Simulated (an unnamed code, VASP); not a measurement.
## Cross-check of ZrSe2 between VASP and the unnamed code

Aim: how closely do two programs agree when they are given the same cell, functional and k mesh? The cell is taken from a series of VASP runs on this material, whose earlier steps may have relaxed, scaled or displaced it; both programs get it as it stands.

Main program and level: unnamed code; plane waves, with VASP 6.6.1 beside it; band structure at PBE, spin-orbit coupling and single point at PBE, spin-orbit coupling.

**1. Starting point**

The structure is trigonal, space group P-3m1 (No. 164). The conventional cell has a = 3.798 Å, b = 3.798 Å, c = 6.192 Å, α = 90.00°, β = 90.00°, γ = 120.00°. Zr has 6 Se at 2.70 Å nearest. Se has 3 Zr at 2.70 Å nearest. Farther neighbours and most contacts between anions are not listed.

Coordinates:

```cif
data_structure
_symmetry_space_group_name_H-M 'P 1'
_symmetry_Int_Tables_number 1
_cell_length_a 3.7980
_cell_length_b 3.7980
_cell_length_c 6.1920
_cell_angle_alpha 90.000
_cell_angle_beta 90.000
_cell_angle_gamma 120.000
_cell_volume 77.35
loop_
_atom_site_label
_atom_site_type_symbol
_atom_site_fract_x
_atom_site_fract_y
_atom_site_fract_z
_atom_site_occupancy
Zr1 Zr 0.00000 0.00000 0.00000 1
Se2 Se 0.33333 0.66667 0.25470 1
Se3 Se 0.66667 0.33333 0.74530 1
```

**2. VASP: band structure, PBE, spin-orbit coupling**

Levels along a path test the potential and the projectors away from the mesh points.

Lines of VASP's logs that name or quote its potential files are left out.

Contents of INCAR:

```
SYSTEM = ZrSe2
PREC = Accurate
ENCUT = 400
EDIFF = 1E-06
NELM = 100
ISMEAR = 0
SIGMA = 0.02
LREAL = .FALSE.
ALGO = Normal
GGA = PE
LNONCOLLINEAR = .TRUE.
MAGMOM = 0 0 0 0 0 0 0 0 0
NBANDS = 36
GGA_COMPAT = .FALSE.
LASPH = .TRUE.
LSORBIT = .TRUE.
LMAXMIX = 4
LORBIT = 11
LWAVE = .FALSE.
LCHARG = .FALSE.
KPAR = 4
ISIF = 2
```

Contents of POSCAR:

```
ZrSe2
1.0
    3.7980000000      0.0000000000      0.0000000000
   -1.8990000000      3.2891640000      0.0000000000
    0.0000000000      0.0000000000      6.1920000000
Zr Se
1 2
Direct
    0.0000000000      0.0000000000      0.0000000000
    0.3333330000      0.6666670000      0.2546983659
    0.6666670000      0.3333330000      0.7453016341
```

Contents of KPOINTS:

```
Automatic mesh
0
Gamma
8 8 6
0 0 0
```

Contents of KPOINTS_OPT:

```
Line mode
16
Line-mode
Reciprocal
  0.00000000   0.00000000   0.00000000 GAMMA
  0.50000000   0.00000000   0.00000000 M

  0.50000000   0.00000000   0.00000000 M
  0.33333333   0.33333333   0.00000000 K

  0.33333333   0.33333333   0.00000000 K
  0.00000000   0.00000000   0.00000000 GAMMA

  0.00000000   0.00000000   0.00000000 GAMMA
  0.00000000   0.00000000   0.50000000 A

  0.00000000   0.00000000   0.50000000 A
  0.50000000   0.00000000   0.50000000 L

  0.50000000   0.00000000   0.50000000 L
  0.33333333   0.33333333   0.50000000 H

  0.33333333   0.33333333   0.50000000 H
  0.00000000   0.00000000   0.50000000 A

  0.50000000   0.00000000   0.50000000 L
  0.50000000   0.00000000   0.00000000 M

  0.33333333   0.33333333   0.00000000 K
  0.33333333   0.33333333   0.50000000 H
```

The projector-augmented-wave data sets are Zr_sv and Se (PBE family, release 64).

Launch:

```console
$ mpirun -np 4 vasp_ncl
```

Numbers of over 12 decimals in the logs are rounded to 6 here.

What it wrote:

```text
[banner, memory and clock lines left out]
running    4 mpi-ranks, on    1 nodes
 distrk:  each k-point on    1 cores,    4 groups
 distr:  one band on    1 cores,    1 groups

 POSCAR found type information on POSCAR ZrSe
 POSCAR found :  2 types and       3 ions
 LDA part: xc-table for (Slater+PW92), standard interpolation
 POSCAR, INCAR and KPOINTS ok, starting setup
 FFT: planning ... GRIDC
 FFT: planning ... GRID_SOFT
 FFT: planning ... GRID
 WAVECAR not read
 entering main loop
       N       E                     dE             d eps       ncg     rms          rms(c)
DAV:   1     0.157129071728E+03    0.15713E+03   -0.96868E+03  3656   0.992E+02
DAV:   2    -0.886814843195E+01   -0.16600E+03   -0.15841E+03  4484   0.270E+02
DAV:   3    -0.205914673285E+02   -0.11723E+02   -0.11583E+02  5348   0.613E+01
DAV:   4    -0.213142683228E+02   -0.72280E+00   -0.72021E+00  5380   0.121E+01
DAV:   5    -0.213303600397E+02   -0.16092E-01   -0.16090E-01  4980   0.161E+00    0.133E+01
DAV:   6    -0.197314950731E+02    0.15989E+01   -0.28298E+00  3972   0.129E+01    0.524E+00
DAV:   7    -0.196827921243E+02    0.48703E-01   -0.49218E-01  4972   0.387E+00    0.264E+00
DAV:   8    -0.196818151777E+02    0.97695E-03   -0.85720E-02  4568   0.172E+00    0.623E-01
DAV:   9    -0.196830959334E+02   -0.12808E-02   -0.84019E-03  4564   0.604E-01    0.408E-01
DAV:  10    -0.196834115758E+02   -0.31564E-03   -0.88613E-04  5192   0.219E-01    0.114E-01
DAV:  11    -0.196835062051E+02   -0.94629E-04   -0.13706E-04  4404   0.958E-02    0.455E-02
DAV:  12    -0.196835015473E+02    0.46578E-05   -0.10374E-05  4512   0.241E-02    0.108E-02
DAV:  13    -0.196835076972E+02   -0.61499E-05   -0.76665E-06  3560   0.175E-02    0.562E-03
DAV:  14    -0.196835086518E+02   -0.95461E-06   -0.75015E-07  3304   0.590E-03
   1 F= -.19683509E+02 E0= -.19683509E+02  d E =-.101642E-10  mag=     0.0000    -0.0000     0.0000
 Start KPOINTS_OPT (optional k-point list driver)
k-point batch [1-50\144]
       N       E                     dE             ncg
DAV:   1    -0.329759122272E+04   -0.24530E+05     3768
DAV:   2    -0.113690808987E+05   -0.80715E+04     4444
DAV:   3    -0.119590664424E+05   -0.58999E+03     5188
DAV:   4    -0.120014243748E+05   -0.42358E+02     5440
DAV:   5    -0.120024818698E+05   -0.10575E+01     4836
DAV:   6    -0.120024952708E+05   -0.13401E-01     5012
DAV:   7    -0.120024955131E+05   -0.24231E-03     4960
DAV:   8    -0.120024955186E+05   -0.54240E-05     4156
DAV:   9    -0.120024955187E+05   -0.18463E-06     2876
[...]
k-point batch [101-144\144]
       N       E                     dE             ncg
DAV:   1     0.121337683012E+04   -0.29950E+05     3352
DAV:   2    -0.566844719871E+04   -0.68818E+04     3904
DAV:   3    -0.617567660820E+04   -0.50723E+03     4692
DAV:   4    -0.620765107616E+04   -0.31974E+02     4656
DAV:   5    -0.620846587938E+04   -0.81480E+00     4392
DAV:   6    -0.620847596896E+04   -0.10090E-01     4412
DAV:   7    -0.620847618526E+04   -0.21630E-03     4420
DAV:   8    -0.620847618881E+04   -0.35419E-05     3448
DAV:   9    -0.620847618899E+04   -0.18304E-06     2656
```

Hardware: 4 MPI ranks of Intel Xeon 6975P-C (Granite Rapids), shared host.

OUTCAR, selected parts (step 2):

```text
ion  position               nearest neighbor table
   1  0.000  0.000  0.000-   2 2.70   3 2.70   2 2.70   3 2.70   3 2.70   2 2.70
   2  0.333  0.667  0.255-   1 2.70   1 2.70   1 2.70
   3  0.667  0.333  0.745-   1 2.70   1 2.70   1 2.70

  LATTYP: Found a hexagonal cell.
 ALAT       =     3.7980000000
 C/A-ratio  =     1.6303317536

 Subroutine GETGRP returns: Found 12 space group operations
 (whereof 12 operations were pure point group operations)

The static configuration has the point symmetry D_3d.

 Found     50 irreducible k-points:

   k-points           NKPTS =     50   k-points in BZ     NKDIM =     50   number of bands    NBANDS=     36

   dimension x,y,z NGX =    28 NGY =   28 NGZ =   40
   dimension x,y,z NGXF=    56 NGYF=   56 NGZF=   80

   ENCUT  =  400.0 eV  29.40 Ry    5.42 a.u.   6.19  6.19 10.10*2*pi/ulx,y,z

   NELECT =      24.0000    total number of electrons

 k-points in reciprocal lattice and weights: Automatic mesh
   0.00000000  0.00000000  0.00000000       0.003
   0.12500000 -0.00000000  0.00000000       0.016
   0.25000000 -0.00000000  0.00000000       0.016
   0.37500000 -0.00000000  0.00000000       0.016
   0.50000000 -0.00000000  0.00000000       0.008
   0.12500000  0.12500000  0.00000000       0.016
   0.25000000  0.12500000  0.00000000       0.031
   0.37500000  0.12500000  0.00000000       0.031
   0.25000000  0.25000000  0.00000000       0.016
[...]
0.25000000  0.25000000  0.50000000       0.016
   0.37500000  0.25000000  0.50000000       0.016

 average (electrostatic) potential at core
       1 -80.2286       2 -53.3672       3 -53.3672

 E-fermi :   4.4977

 k-point     1 :       0.0000    0.0000    0.0000
  band No.  band energies     occupation
    ...
     20       3.9285      1.00000
     21       4.3871      1.00000
     22       4.3871      1.00000
     23       4.4190      1.00000
     24       4.4190      1.00000
     25       5.3155      0.00000
     26       5.3155      0.00000
     27       5.3257      0.00000
     28       5.3257      0.00000
     29       5.7637      0.00000
    ...

 k-point     2 :       0.1250   -0.0000    0.0000
  band No.  band energies     occupation
    ...
     20       3.0732      1.00000
     21       3.7375      1.00000
     22       3.7375      1.00000
     23       4.2431      1.00000
     24       4.2431      1.00000
     25       5.3581      0.00000
     26       5.3581      0.00000
     27       5.8127      0.00000
     28       5.8127      0.00000
     29       6.0290      0.00000
    ...

 k-point     3 :       0.2500   -0.0000    0.0000
  band No.  band energies     occupation
    ...
     20       1.8491      1.00000
     21       3.1553      1.00000
     22       3.1553      1.00000
     23       3.6077      1.00000
     24       3.6077      1.00000
     25       5.0951      0.00000
     26       5.0951      0.00000
     27       6.3459      0.00000
     28       6.3459      0.00000
     29       6.5159      0.00000
    ...

  Total        0.1628717      0.1628717      0.6811479      0.0000000     -0.0000000      0.0000000
  in kB        3.3735325      3.3735315     14.1084908      0.0000000     -0.0000000      0.0000000
  external PRESSURE =       6.9518516 kB  Pullay stress =       0.0000000 kB

  energy-cutoff  :      400.00
  volume of cell :       77.35
      direct lattice vectors                 reciprocal lattice vectors
     3.798000000  0.000000000  0.000000000     0.263296472  0.152014311  0.000000000
    -1.899000000  3.289164000  0.000000000     0.000000000  0.304028622  0.000000000
     0.000000000  0.000000000  6.192000000     0.000000000  0.000000000  0.161498708

 POSITION                                       TOTAL-FORCE (eV/Angst)
 -----------------------------------------------------------------------------------
      0.00000      0.00000      0.00000        -0.000000      0.000000      0.000000
     -0.00000      2.19278      1.57709         0.000000      0.000000      0.006094
      1.89900      1.09639      4.61491        -0.000000     -0.000000     -0.006094
 -----------------------------------------------------------------------------------
    total drift:                               -0.000000      0.000000      0.000000

  FREE ENERGIE OF THE ION-ELECTRON SYSTEM (eV)
  ---------------------------------------------------
  free  energy   TOTEN  =       -19.6835086518 eV

  energy  without entropy=      -19.6835086518  energy(sigma->0) =      -19.68350865

 Spin-Orbit-Coupling matrix elements
 Ion:    1  E_soc:     -0.1416317
 Ion:    2  E_soc:     -0.0396180
 Ion:    3  E_soc:     -0.0396180

 total charge
# of ion       s       p       d       tot
------------------------------------------
    1        2.167   6.007   1.451   9.625
    2        1.463   2.396   0.027   3.886
    3        1.463   2.396   0.027   3.886
--------------------------------------------------
tot          5.092  10.799   1.506  17.398

 magnetization (x)
# of ion       s       p       d       tot
------------------------------------------
    1        0.000   0.000   0.000   0.000
    2        0.000   0.000   0.000   0.000
    3        0.000   0.000   0.000   0.000
--------------------------------------------------
tot          0.000   0.000   0.000   0.000

 magnetization (y)
# of ion       s       p       d       tot
------------------------------------------
    1        0.000  -0.000   0.000  -0.000
    2       -0.000   0.000   0.000  -0.000
    3       -0.000   0.000   0.000  -0.000
--------------------------------------------------
tot         -0.000  -0.000   0.000  -0.000

 magnetization (z)
# of ion       s       p       d       tot
------------------------------------------
    1        0.000  -0.000   0.000  -0.000
    2        0.000   0.000   0.000   0.000
    3        0.000   0.000   0.000   0.000
--------------------------------------------------
tot          0.000  -0.000   0.000  -0.000

[... 3 further parts left out ...]
```

The run ends at a pressure of 0.70 GPa, with forces up to 0.0061 eV/Å.

(Part 1 of 2 ends here.)

[Lines on the potential files, build, host, timing and source positions are cut from VASP's logs without a mark.]

[Logs are printed without paths, hosts, clocks, repeated set-up lines and the standing remarks that a program may print on its own settings, such as how far it seeks lower states.]

[Hosts, paths, dates, database ids (printed as entryN), source tags and the programs' standing remarks are cut or masked in the printed files.]
